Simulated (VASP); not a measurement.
# BiPd3 in VASP: further runs

The runs below take BiPd3 through single point, with PBEsol.

Program: VASP 6.6.1. These are calculated values, not measurements. Logs are shortened: lines on timing, memory, paths and dates and some standing lists are left out, and cuts for length are marked.

## Step 1: The cell of the first run

The typed cell holds 4 atoms: a = 4.615 Å, b = 4.615 Å, c = 4.615 Å, α = 60.00°, β = 60.00°, γ = 60.00°.

## Step 2: Single point, PBEsol

Contents of INCAR:

```
SYSTEM = BiPd3
PREC = Accurate ; ENCUT = 520
EDIFF = 1E-7 ; ISMEAR = 1
SIGMA = 0.1 ; LREAL = .False.
LASPH = .True. ; NELM = 60
ALGO = Normal ; ISIF = 2
LWAVE = .False. ; LCHARG = .False.
GGA = PS ; NBANDS = 30
```

Contents of KPOINTS:

```
regular mesh
0
Gamma
  5 5 5
  0 0 0
```

Contents of POSCAR:

```
BiPd3
1.0
    0.0000000000      3.2630863800      3.2630863800
    3.2630863800      0.0000000000      3.2630863800
    3.2630863800      3.2630863800      0.0000000000
Bi Pd
1 3
Direct
    0.4884822213      0.4828195460      0.5133494034
    0.7424679844      0.7319653647      0.7724469203
    0.2389557093      0.2369498689      0.2621567386
   -0.0043222159     -0.0199030953      0.0167145563
```

Potentials or basis: VASP PAW PBE potentials, release 64 (Bi_d, Pd).

The run is started by

```console
cat potpaw_PBE.64/Bi_d/POTCAR potpaw_PBE.64/Pd/POTCAR > POTCAR
mpirun -np 1 vasp_std > vasp.out
```

OUTCAR:

```text
SYSTEM = BiPd3
   PREC = Accurate
   ENCUT = 520
   EDIFF = 1E-7
   ISMEAR = 1
   LREAL = .False.
   LASPH = .True.
   NELM = 60
   ISIF = 2
   GGA = PS

 ion  position               nearest neighbor table
   1  0.488  0.483  0.513-   2 2.79   2 2.81   3 2.81   3 2.82   3 2.83   2 2.83   3 2.84   2 2.87
                             4 3.23   4 3.25   4 3.26   4 3.27   4 3.28   4 3.30
   2  0.742  0.732  0.772-   1 2.79   4 2.81   1 2.81   4 2.81   1 2.83   4 2.83   4 2.85   1 2.87
                             3 3.22   3 3.25   3 3.26   3 3.27   3 3.28   3 3.31
   3  0.239  0.237  0.262-   4 2.80   4 2.81   1 2.81   1 2.82   1 2.83   1 2.84   4 2.84   4 2.85
                             2 3.22   2 3.25   2 3.26   2 3.27   2 3.28   2 3.31
   4  0.996  0.980  0.017-   3 2.80   3 2.81   2 2.81   2 2.81   2 2.83   3 2.84   2 2.85   3 2.85
                             1 3.23   1 3.25   1 3.26   1 3.27   1 3.28   1 3.30

  LATTYP: Found a face centered cubic cell.
 ALAT       =     6.5261727600

  Lattice vectors:

 A1 = (   0.0000000000,   3.2630863800,   3.2630863800)
 A2 = (   3.2630863800,   0.0000000000,   3.2630863800)
 A3 = (   3.2630863800,   3.2630863800,   0.0000000000)

Analysis of symmetry for initial positions (statically):
=====================================================================
 Subroutine PRICEL returns:
 Original cell was already a primitive cell.

 Routine SETGRP: Setting up the symmetry group for a
 face centered cubic supercell.

 Subroutine GETGRP returns: Found  1 space group operations
 (whereof  1 operations were pure point group operations)
 out of a pool of 48 trial point group operations.

The static configuration has the point symmetry C_1 .

Analysis of symmetry for dynamics (positions and initial velocities):
=====================================================================
 Subroutine PRICEL returns:
 Original cell was already a primitive cell.

 Routine SETGRP: Setting up the symmetry group for a
 face centered cubic supercell.

 Subroutine GETGRP returns: Found  1 space group operations
 (whereof  1 operations were pure point group operations)
 out of a pool of 48 trial point group operations.

The dynamic configuration has the point symmetry C_1 .

 Subroutine INISYM returns: Found  1 space group operations
 (whereof  1 operations are pure point group operations),
 and found     1 'primitive' translations

----------------------------------------------------------------------------------------

                                     Primitive cell

  volume of cell :      69.4889

  direct lattice vectors                    reciprocal lattice vectors
     0.000000000  3.263086380  3.263086380    -0.153229165  0.153229165  0.153229165
     3.263086380  0.000000000  3.263086380     0.153229165 -0.153229165  0.153229165
     3.263086380  3.263086380  0.000000000     0.153229165  0.153229165 -0.153229165

  length of vectors
     4.614701014  4.614701014  4.614701014     0.265400698  0.265400698  0.265400698

  position of ions in fractional coordinates (direct lattice)
     0.488482221  0.482819546  0.513349403
     0.742467984  0.731965365  0.772446920
     0.238955709  0.236949869  0.262156739
     0.995677784  0.980096905  0.016714556

  ion indices of the primitive-cell ions
   primitive index   ion index
                 1           1
                 2           2
                 3           3
                 4           4

----------------------------------------------------------------------------------------

 KPOINTS: regular mesh

Automatic generation of k-mesh.
 Grid dimensions read from file:
 generate k-points for:    5    5    5

 Generating k-lattice:

  Cartesian coordinates                     Fractional coordinates (reciprocal lattice)
    -0.030645833  0.030645833  0.030645833     0.200000000  0.000000000  0.000000000
     0.030645833 -0.030645833  0.030645833     0.000000000  0.200000000  0.000000000
     0.030645833  0.030645833 -0.030645833     0.000000000  0.000000000  0.200000000

  Length of vectors
     0.053080140  0.053080140  0.053080140

  Shift w.r.t. Gamma in fractional coordinates (k-lattice)
     0.000000000  0.000000000  0.000000000

 Subroutine IBZKPT returns following result:
 ===========================================

 Found     63 irreducible k-points:

 Following reciprocal coordinates:
            Coordinates               Weight
  0.000000  0.000000  0.000000      1.000000
  0.200000  0.000000  0.000000      2.000000
  0.000000  0.200000  0.000000      2.000000
  0.000000  0.000000  0.200000      2.000000
  0.200000  0.200000  0.200000      2.000000
  0.400000  0.000000  0.000000      2.000000
[... 16 lines left out ...]
  0.200000  0.400000  0.400000      2.000000
  0.400000  0.000000  0.200000      2.000000
 [... further k-points ...]
   k-points           NKPTS =     63   k-points in BZ     NKDIM =     63   number of bands    NBANDS=     30
   number of dos      NEDOS =    301   number of ions     NIONS =      4
   total plane-waves  NPLWV =  46656
   dimension x,y,z NGX =    36 NGY =   36 NGZ =   36
   dimension x,y,z NGXF=    72 NGYF=   72 NGZF=   72
   ions per type =               1   3
   NGX,Y,Z   is equivalent  to a cutoff of  12.97, 12.97, 12.97 a.u.
   NGXF,Y,Z  is equivalent  to a cutoff of  25.94, 25.94, 25.94 a.u.
 SYSTEM =  BiPd3
   PREC   = accura    normal or accurate (medium, high low for compatibility)
   ISTART =      0    job   : 0-new  1-cont  2-samecut
   ICHARG =      2    charge: 1-file 2-atom 10-const
   ISPIN  =      1    spin polarized calculation?
   LNONCOLLINEAR =      F non collinear calculations
   LSORBIT =      F    spin-orbit coupling
   LASPH  =      T    aspherical Exc in radial PAW
   ENCUT  =  520.0 eV  38.22 Ry    6.18 a.u.   8.58  8.58  8.58*2*pi/ulx,y,z
   NELM   =     60;   NELMIN=  2; NELMDL= -5     # of ELM steps
   EDIFF  = 0.1E-06   stopping-criterion for ELM
   LREAL  =      F    real-space projection
   EDIFFG = 0.1E-05   stopping-criterion for IOM
   NSW    =      0    number of steps for IOM
   IBRION =     -1    ionic relax: 0-MD 1-quasi-New 2-CG
   NFREE  =      0    steps in history (QN), initial steepest desc. (CG)
   ISIF   =      2    stress and relaxation
   ISYM   =      2    0-nonsym 1-usesym 2-fastsym
   POTIM  = 0.5000    time-step for ionic-motion
   TEBEG  =    0.0;   TEEND  =   0.0 temperature during run
   PSTRESS=    0.0 pullay stress
   NELECT =      45.0000    total number of electrons
   NUPDOWN=      -1.0000    fix difference up-down
   EMIN   =  10.00;   EMAX   =-10.00  energy-range for DOS
   EFERMI =   0.00;   METHOD = LEGACY
   ISMEAR =     1;   SIGMA  =   0.10  broadening in eV -4-tet -1-fermi 0-gaus
   EFERMI_NEDOS =   21; number of points for ismear=-14 and -15
   IALGO  =     38    algorithm
   IMIX   =      4    mixing-type and parameters
     AMIX     =   0.40;   BMIX     =  1.00
     AMIX_MAG =   1.60;   BMIX_MAG =  1.00
  volume/ion in A,a.u.               =      17.37       117.23
  Fermi-wavevector in a.u.,A,eV,Ry     =   1.416360  2.676533 27.294330  2.006077
  Thomas-Fermi vector in A             =   2.537703
   LORBIT       =      0    0 simple, 1 ext, 2 COOP (PROOUT), +10 PAW based schemes
   GGA     = PS    functional components
   LHFCALC =     F    Hartree Fock is set to
   AEXX    =    0.0000 exact exchange contribution
   IVDW    =     0    specifies the selected vdW correction
   LEPSILON=     F    determine dielectric tensor
   LRPA    =     F    only Hartree local field effects (RPA)
 non-spin polarized calculation
 Methfessel and Paxton  Order N= 1 SIGMA  =   0.10
  energy-cutoff  :      520.00
  volume of cell :       69.49
 maximum number of plane-waves:      1893
 NGX is ok and might be reduce to    36
   NGX = 17   NGY = 17   NGZ = 17

 number of electron      44.9999996 magnetization

 Free energy of the ion-electron system (eV)
  ---------------------------------------------------
  ext. energy  EPLUGINS =         0.00000000
  ---------------------------------------------------
  free energy    TOTEN  =       -23.07841695 eV

  energy without entropy =      -23.07444072  energy(sigma->0) =      -23.07709154

 E-fermi :   9.7611     XC(G=0): -12.6866

 val. band max:        9.7530564983   @ k =   0.4000   0.4000   0.2000
 cond. band min:      10.0761622274   @ k =   0.2000   0.0000  -0.2000
 fundamental gap:      0.3231057290
 Fermi energy:         9.7611210428

 k-point     1 :       0.0000    0.0000    0.0000
  band No.  band energies     occupation
      1     -12.8385      2.00000
      2     -12.8374      2.00000
      3     -12.8366      2.00000
      4     -12.8006      2.00000
      5     -12.8006      2.00000
      6      -2.3899      2.00000
[... 22 lines left out ...]
     29      15.8891      0.00000
     30      16.9574      0.00000

 k-point     2 :       0.2000    0.0000    0.0000
  band No.  band energies     occupation
      1     -12.8394      2.00000
      2     -12.8372      2.00000
      3     -12.8357      2.00000
      4     -12.7991      2.00000
      5     -12.7990      2.00000
      6      -2.1326      2.00000
[... 22 lines left out ...]
     29      16.4340      0.00000
     30      17.7595      0.00000

 k-point     3 :       0.0000    0.2000    0.0000
  band No.  band energies     occupation
      1     -12.8386      2.00000
      2     -12.8374      2.00000
      3     -12.8360      2.00000
      4     -12.7991      2.00000
      5     -12.7991      2.00000
      6      -2.1339      2.00000
[... 22 lines left out ...]
     29      16.4428      0.00000
     30      17.7605      0.00000

 k-point     4 :       0.0000    0.0000    0.2000
  band No.  band energies     occupation
      1     -12.8401      2.00000
      2     -12.8367      2.00000
      3     -12.8357      2.00000
      4     -12.7991      2.00000
      5     -12.7990      2.00000
      6      -2.1315      2.00000
[... 616 lines left out ...]
     29      17.8449      0.00000
     30      19.6904      0.00000

 k-point    23 :       0.2000    0.4000    0.4000
  band No.  band energies     occupation
      1     -12.8424      2.00000
      2     -12.8350      2.00000
      3     -12.8342      2.00000
      4     -12.7992      2.00000
      5     -12.7952      2.00000
      6      -1.6695      2.00000
[... 22 lines left out ...]
     29      17.8525      0.00000
     30      19.6614      0.00000

 k-point    24 :       0.4000    0.0000    0.2000
  band No.  band energies     occupation
      1     -12.8426      2.00000
      2     -12.8363      2.00000
      3     -12.8331      2.00000
      4     -12.7992      2.00000
      5     -12.7952      2.00000
      6      -1.6669      2.00000
[... 22 lines left out ...]
     29      17.8619      0.00000
     30      19.6304      0.00000

 [... further k-points ...]

------------------------ aborting loop because EDIFF is reached ----------------------------------------

  FORCE on cell =-STRESS in cart. coord.  units (eV):
  Direction    XX          YY          ZZ          XY          YZ          ZX
  --------------------------------------------------------------------------------------
  -------------------------------------------------------------------------------------
  Total       -1.6653894     -1.6600371     -1.6614192      0.0121664      0.0070430      0.0126052
  in kB      -38.3981839    -38.2747760    -38.3066434      0.2805150      0.1623869      0.2906329
  external PRESSURE =     -38.3265344 kB  Pullay stress =       0.0000000 kB

 VOLUME and BASIS-vectors are now :
 -----------------------------------------------------------------------------
  energy-cutoff  :      520.00
  volume of cell :       69.49
      direct lattice vectors                 reciprocal lattice vectors
     0.000000000  3.263086380  3.263086380    -0.153229165  0.153229165  0.153229165
     3.263086380  0.000000000  3.263086380     0.153229165 -0.153229165  0.153229165
     3.263086380  3.263086380  0.000000000     0.153229165  0.153229165 -0.153229165

 POSITION                                       TOTAL-FORCE (eV/Angst)
 -----------------------------------------------------------------------------------
      3.25059      3.26906      3.16944         0.096640      0.144072      0.070510
      4.90903      4.94330      4.81120        -0.135089     -0.152624     -0.005447
      1.62863      1.63517      1.55292        -0.036207      0.112676     -0.045575
      3.25268      3.30352      6.44712         0.074656     -0.104123     -0.019489
 -----------------------------------------------------------------------------------
    total drift:                               -0.000437      0.000101     -0.000078

  FREE ENERGIE OF THE ION-ELECTRON SYSTEM (eV)
  ---------------------------------------------------
  free  energy   TOTEN  =       -23.0784169474 eV

  energy  without entropy=      -23.0744407193  energy(sigma->0) =      -23.07709154
```

Run time: 2.5 min. Hardware: 1 thread of Oxide Virtual Turin-like, shared host; peak memory 0.24 GiB.

What came out:

* Free energy: -23.0784 eV
* Pressure: -3.8 GPa
* Largest force: 0.204 eV/Å
* Band gap on the k mesh: zero (an odd number of electrons rules out a gap without spin polarisation)

Forces on the atoms (eV/Å):
```
Bi   0.097  0.144  0.071
Pd  -0.135 -0.153 -0.005
Pd  -0.036  0.113 -0.046
Pd   0.075 -0.104 -0.019
```

Caveat: the cell stands under tension; the PAW data sets were made with another functional, which shifts forces and pressure a little; spin-orbit coupling is left out, which moves the levels of the heavy elements.

(Continued in part 2 of 2.)

The gap in the log of VASP goes by the Fermi energy; the results here count the filled bands.